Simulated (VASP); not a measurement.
# LuP (Fm-3m) in VASP: a series of runs

The runs below take LuP through single point, with PBEsol.

Program: VASP 6.6.1. These are calculated values, not measurements. Logs are shortened: lines on timing, memory, paths and dates and some standing lists are left out, and cuts for length are marked.

**1. The cell of the first run**

Symmetry: Fm-3m, No. 225, cubic system. Conventional cell: a = 5.410 Å, b = 5.410 Å, c = 5.410 Å, α = 90.00°, β = 90.00°, γ = 90.00°. Within 3.6 Å of Lu (site symmetry m-3m) lie 6 P at 2.71 Å. Within 3.6 Å of P (site symmetry m-3m) lie 6 Lu at 2.71 Å.

**2. Single point, PBEsol**

INCAR reads:

```
SYSTEM = LuP
PREC = Accurate ; ENCUT = 520
EDIFF = 1E-6 ; ISMEAR = -1
SIGMA = 0.05 ; LREAL = .FALSE.
LASPH = .TRUE. ; NELM = 60
ALGO = Normal ; ISIF = 2
LWAVE = .FALSE. ; LCHARG = .FALSE.
GGA = PS ; NBANDS = 22
```

KPOINTS reads:

```
Automatic mesh
0
G
  16 16 16
  0 0 0
```

POSCAR reads:

```
LuP
1.0
    0.0000000000      2.7050467139      2.7050467139
    2.7050467139      0.0000000000      2.7050467139
    2.7050467139      2.7050467139      0.0000000000
Lu P
1 1
Direct
    0.0000000000      0.0000000000      0.0000000000
    0.5000000000      0.5000000000      0.5000000000
```

Potentials or basis: VASP PAW PBE potentials, release 64 (Lu, P).

The run is started by

```bash
> cat potpaw_PBE.64/Lu/POTCAR potpaw_PBE.64/P/POTCAR > POTCAR
> mpirun -np 1 vasp_std > vasp.out
```

OUTCAR:

```text
SYSTEM = LuP
   PREC = Accurate
   ENCUT = 520
   EDIFF = 1E-6
   ISMEAR = -1
   LREAL = .FALSE.
   LASPH = .TRUE.
   NELM = 60
   ISIF = 2
   GGA = PS

 ion  position               nearest neighbor table
   1  0.000  0.000  0.000-   2 2.71   2 2.71   2 2.71   2 2.71   2 2.71   2 2.71
   2  0.500  0.500  0.500-   1 2.71   1 2.71   1 2.71   1 2.71   1 2.71   1 2.71

  LATTYP: Found a face centered cubic cell.
 ALAT       =     5.4100934278

  Lattice vectors:

 A1 = (   0.0000000000,   2.7050467139,   2.7050467139)
 A2 = (   2.7050467139,   0.0000000000,   2.7050467139)
 A3 = (   2.7050467139,   2.7050467139,   0.0000000000)

Analysis of symmetry for initial positions (statically):
=====================================================================
 Subroutine PRICEL returns:
 Original cell was already a primitive cell.

 Routine SETGRP: Setting up the symmetry group for a
 face centered cubic supercell.

 Subroutine GETGRP returns: Found 48 space group operations
 (whereof 48 operations were pure point group operations)
 out of a pool of 48 trial point group operations.

The static configuration has the point symmetry O_h .

Analysis of symmetry for dynamics (positions and initial velocities):
=====================================================================
 Subroutine PRICEL returns:
 Original cell was already a primitive cell.

 Routine SETGRP: Setting up the symmetry group for a
 face centered cubic supercell.

 Subroutine GETGRP returns: Found 48 space group operations
 (whereof 48 operations were pure point group operations)
 out of a pool of 48 trial point group operations.

The dynamic configuration has the point symmetry O_h .

 Subroutine INISYM returns: Found 48 space group operations
 (whereof 48 operations are pure point group operations),
 and found     1 'primitive' translations

----------------------------------------------------------------------------------------

                                     Primitive cell

  volume of cell :      39.5872

  direct lattice vectors                    reciprocal lattice vectors
     0.000000000  2.705046714  2.705046714    -0.184839691  0.184839691  0.184839691
     2.705046714  0.000000000  2.705046714     0.184839691 -0.184839691  0.184839691
     2.705046714  2.705046714  0.000000000     0.184839691  0.184839691 -0.184839691

  length of vectors
     3.825513750  3.825513750  3.825513750     0.320151737  0.320151737  0.320151737

  position of ions in fractional coordinates (direct lattice)
     0.000000000  0.000000000  0.000000000
     0.500000000  0.500000000  0.500000000

  ion indices of the primitive-cell ions
   primitive index   ion index
                 1           1
                 2           2

----------------------------------------------------------------------------------------

 KPOINTS: Automatic mesh

Automatic generation of k-mesh.
 Grid dimensions read from file:
 generate k-points for:   16   16   16

 Generating k-lattice:

  Cartesian coordinates                     Fractional coordinates (reciprocal lattice)
    -0.011552481  0.011552481  0.011552481     0.062500000  0.000000000  0.000000000
     0.011552481 -0.011552481  0.011552481     0.000000000  0.062500000  0.000000000
     0.011552481  0.011552481 -0.011552481     0.000000000  0.000000000  0.062500000

  Length of vectors
     0.020009484  0.020009484  0.020009484

  Shift w.r.t. Gamma in fractional coordinates (k-lattice)
     0.000000000  0.000000000  0.000000000

 Subroutine IBZKPT returns following result:
 ===========================================

 Found    145 irreducible k-points:

 Following reciprocal coordinates:
            Coordinates               Weight
  0.000000  0.000000  0.000000      1.000000
  0.062500  0.000000  0.000000      8.000000
  0.125000  0.000000  0.000000      8.000000
  0.187500  0.000000  0.000000      8.000000
  0.250000  0.000000  0.000000      8.000000
  0.312500  0.000000  0.000000      8.000000
[... 16 lines left out ...]
 -0.125000  0.062500  0.000000     24.000000
 -0.062500  0.062500  0.000000     12.000000
 [... further k-points ...]
   k-points           NKPTS =    145   k-points in BZ     NKDIM =    145   number of bands    NBANDS=     22
   number of dos      NEDOS =    301   number of ions     NIONS =      2
   total plane-waves  NPLWV =  21952
   dimension x,y,z NGX =    28 NGY =   28 NGZ =   28
   dimension x,y,z NGXF=    56 NGYF=   56 NGZF=   56
   ions per type =               1   1
   NGX,Y,Z   is equivalent  to a cutoff of  12.17, 12.17, 12.17 a.u.
   NGXF,Y,Z  is equivalent  to a cutoff of  24.34, 24.34, 24.34 a.u.
 SYSTEM =  LuP
   PREC   = accura    normal or accurate (medium, high low for compatibility)
   ISTART =      0    job   : 0-new  1-cont  2-samecut
   ICHARG =      2    charge: 1-file 2-atom 10-const
   ISPIN  =      1    spin polarized calculation?
   LNONCOLLINEAR =      F non collinear calculations
   LSORBIT =      F    spin-orbit coupling
   LASPH  =      T    aspherical Exc in radial PAW
   ENCUT  =  520.0 eV  38.22 Ry    6.18 a.u.   7.11  7.11  7.11*2*pi/ulx,y,z
   NELM   =     60;   NELMIN=  2; NELMDL= -5     # of ELM steps
   EDIFF  = 0.1E-05   stopping-criterion for ELM
   LREAL  =      F    real-space projection
   EDIFFG = 0.1E-04   stopping-criterion for IOM
   NSW    =      0    number of steps for IOM
   IBRION =     -1    ionic relax: 0-MD 1-quasi-New 2-CG
   NFREE  =      0    steps in history (QN), initial steepest desc. (CG)
   ISIF   =      2    stress and relaxation
   ISYM   =      2    0-nonsym 1-usesym 2-fastsym
   POTIM  = 0.5000    time-step for ionic-motion
   TEBEG  =    0.0;   TEEND  =   0.0 temperature during run
   PSTRESS=    0.0 pullay stress
   NELECT =      30.0000    total number of electrons
   NUPDOWN=      -1.0000    fix difference up-down
   EMIN   =  10.00;   EMAX   =-10.00  energy-range for DOS
   EFERMI =   0.00;   METHOD = LEGACY
   ISMEAR =    -1;   SIGMA  =   0.05  broadening in eV -4-tet -1-fermi 0-gaus
   EFERMI_NEDOS =   21; number of points for ismear=-14 and -15
   IALGO  =     38    algorithm
   IMIX   =      4    mixing-type and parameters
     AMIX     =   0.40;   BMIX     =  1.00
     AMIX_MAG =   1.60;   BMIX_MAG =  1.00
  volume/ion in A,a.u.               =      19.79       133.57
  Fermi-wavevector in a.u.,A,eV,Ry     =   1.492555  2.820521 30.309996  2.227722
  Thomas-Fermi vector in A             =   2.605068
   LORBIT       =      0    0 simple, 1 ext, 2 COOP (PROOUT), +10 PAW based schemes
   GGA     = PS    functional components
   LHFCALC =     F    Hartree Fock is set to
   AEXX    =    0.0000 exact exchange contribution
   IVDW    =     0    specifies the selected vdW correction
   LEPSILON=     F    determine dielectric tensor
   LRPA    =     F    only Hartree local field effects (RPA)
 non-spin polarized calculation
  energy-cutoff  :      520.00
  volume of cell :       39.59
 maximum number of plane-waves:      1090
   NGX = 15   NGY = 15   NGZ = 15

 number of electron      29.9999992 magnetization

 Free energy of the ion-electron system (eV)
  ---------------------------------------------------
  ext. energy  EPLUGINS =         0.00000000
  ---------------------------------------------------
  free energy    TOTEN  =       -13.90460655 eV

  energy without entropy =      -13.90243839  energy(sigma->0) =      -13.90352247

 E-fermi :   4.4079     XC(G=0): -11.4056

 val. band max:        4.3829673200   @ k =   0.1250   0.1250   0.0000
 cond. band min:       4.4318538025   @ k =   0.1250   0.0625   0.0000
 fundamental gap:      0.0488864825
 Fermi energy:         4.4078766007

 k-point     1 :       0.0000    0.0000    0.0000
  band No.  band energies     occupation
      1     -51.0241      2.00000
      2     -21.6567      2.00000
      3     -21.6566      2.00000
      4     -21.6566      2.00000
      5      -6.9147      2.00000
      6       0.0687      2.00000
[... 14 lines left out ...]
     21       9.3154      0.00000
     22      13.2682      0.00000

 k-point     2 :       0.0625    0.0000    0.0000
  band No.  band energies     occupation
      1     -51.0238      2.00000
      2     -21.6662      2.00000
      3     -21.6576      2.00000
      4     -21.6576      2.00000
      5      -6.8529      2.00000
      6       0.0656      2.00000
[... 14 lines left out ...]
     21       9.6014      0.00000
     22      13.4698      0.00000

 k-point     3 :       0.1250    0.0000    0.0000
  band No.  band energies     occupation
      1     -51.0230      2.00000
      2     -21.6933      2.00000
      3     -21.6604      2.00000
      4     -21.6604      2.00000
      5      -6.6715      2.00000
      6       0.0558      2.00000
[... 14 lines left out ...]
     21      10.3289      0.00000
     22      14.0294      0.00000

 k-point     4 :       0.1875    0.0000    0.0000
  band No.  band energies     occupation
      1     -51.0217      2.00000
      2     -21.7334      2.00000
      3     -21.6646      2.00000
      4     -21.6646      2.00000
      5      -6.3822      2.00000
      6       0.0378      2.00000
[... 14 lines left out ...]
     21      11.2267      0.00000
     22      14.7039      0.00000

 k-point     5 :       0.2500    0.0000    0.0000
  band No.  band energies     occupation
      1     -51.0202      2.00000
      2     -21.7801      2.00000
      3     -21.6696      2.00000
      4     -21.6696      2.00000
      5      -6.0054      2.00000
      6       0.0049      2.00000
[... 14 lines left out ...]
     21      11.9290      0.00000
     22      14.7107      0.00000

 k-point     6 :       0.3125    0.0000    0.0000
  band No.  band energies     occupation
      1     -51.0187      2.00000
      2     -21.8261      2.00000
      3     -21.6745      2.00000
      4     -21.6745      2.00000
      5      -5.5730      2.00000
      6      -0.0722      2.00000
[... 14 lines left out ...]
     21      11.7852      0.00000
     22      14.8893      0.00000

 k-point     7 :       0.3750    0.0000    0.0000
  band No.  band energies     occupation
      1     -51.0174      2.00000
      2     -21.8647      2.00000
      3     -21.6787      2.00000
      4     -21.6787      2.00000
      5      -5.1369      2.00000
      6      -0.3065      2.00000
[... 324 lines left out ...]
      6      -0.1161      2.00000
[... 14 lines left out ...]
     21      12.1249      0.00000
     22      14.7192      0.00000

 k-point    21 :      -0.2500    0.0625    0.0000
  band No.  band energies     occupation
      1     -51.0195      2.00000
      2     -21.7958      2.00000
      3     -21.6809      2.00000
      4     -21.6683      2.00000
      5      -5.8322      2.00000
      6      -0.0116      2.00000
[... 14 lines left out ...]
     21      12.0368      0.00000
     22      14.7407      0.00000

 k-point    22 :      -0.1875    0.0625    0.0000
  band No.  band energies     occupation
      1     -51.0210      2.00000
      2     -21.7503      2.00000
      3     -21.6752      2.00000
      4     -21.6634      2.00000
      5      -6.2223      2.00000
      6       0.0291      2.00000
[... 14 lines left out ...]
     21      11.7158      0.00000
     22      14.8976      0.00000

 k-point    23 :      -0.1250    0.0625    0.0000
  band No.  band energies     occupation
      1     -51.0223      2.00000
      2     -21.7092      2.00000
      3     -21.6691      2.00000
      4     -21.6596      2.00000
      5      -6.5369      2.00000
      6       0.0502      2.00000
[... 14 lines left out ...]
     21      10.8768      0.00000
     22      14.4149      0.00000

 k-point    24 :      -0.0625    0.0625    0.0000
  band No.  band energies     occupation
      1     -51.0233      2.00000
      2     -21.6795      2.00000
      3     -21.6629      2.00000
      4     -21.6576      2.00000
      5      -6.7520      2.00000
      6       0.0615      2.00000
[... 14 lines left out ...]
     21      10.0622      0.00000
     22      13.7903      0.00000

 [... further k-points ...]

------------------------ aborting loop because EDIFF is reached ----------------------------------------

  FORCE on cell =-STRESS in cart. coord.  units (eV):
  Direction    XX          YY          ZZ          XY          YZ          ZX
  --------------------------------------------------------------------------------------
  -------------------------------------------------------------------------------------
  Total        0.5828266      0.5828266      0.5828266      0.0000000      0.0000000     -0.0000000
  in kB       23.5882463     23.5882463     23.5882463      0.0000000      0.0000000     -0.0000000
  external PRESSURE =      23.5882463 kB  Pullay stress =       0.0000000 kB

 VOLUME and BASIS-vectors are now :
 -----------------------------------------------------------------------------
  energy-cutoff  :      520.00
  volume of cell :       39.59
      direct lattice vectors                 reciprocal lattice vectors
     0.000000000  2.705046714  2.705046714    -0.184839691  0.184839691  0.184839691
     2.705046714  0.000000000  2.705046714     0.184839691 -0.184839691  0.184839691
     2.705046714  2.705046714  0.000000000     0.184839691  0.184839691 -0.184839691

 POSITION                                       TOTAL-FORCE (eV/Angst)
 -----------------------------------------------------------------------------------
      0.00000      0.00000      0.00000         0.000000      0.000000     -0.000000
      2.70505      2.70505      2.70505         0.000000      0.000000      0.000000
 -----------------------------------------------------------------------------------
    total drift:                               -0.000000     -0.000000      0.000000

  FREE ENERGIE OF THE ION-ELECTRON SYSTEM (eV)
  ---------------------------------------------------
  free  energy   TOTEN  =       -13.9046065486 eV

  energy  without entropy=      -13.9024383853  energy(sigma->0) =      -13.90352247
```

Run time: 59 s. Hardware: 1 thread of Intel Xeon Platinum 8559C (Emerald Rapids), shared host; peak memory 0.26 GiB.

What came out:

- Free energy: -13.9046 eV
- Pressure: 2.4 GPa
- Band gap on the k mesh: zero (band 15 reaches 5.16 eV, above the bottom of band 16 at 3.74 eV)

Levels at points of the mesh, in eV from the Fermi level:
| k point | band 12 | band 13 | band 14 | band 15 | band 16 | band 17 | band 18 | band 19 |
| --- | --- | --- | --- | --- | --- | --- | --- | --- |
| (0.00, 0.00, 0.00) | -4.20 | 0.75 | 0.75 | 0.75 | 1.54 | 1.54 | 1.54 | 2.47 |
| (0.50, 0.00, 0.00) | -4.20 | -4.19 | -2.24 | -2.24 | 4.17 | 4.97 | 4.97 | 5.06 |
| (0.50, 0.50, 0.00) | -4.22 | -3.17 | -0.79 | -0.66 | -0.66 | 3.58 | 3.86 | 6.03 |

Caveat: the PAW data sets were made with another functional, which shifts forces and pressure a little; spin-orbit coupling is left out, which moves the levels of the heavy elements.

(Continued in part 2 of 2.)
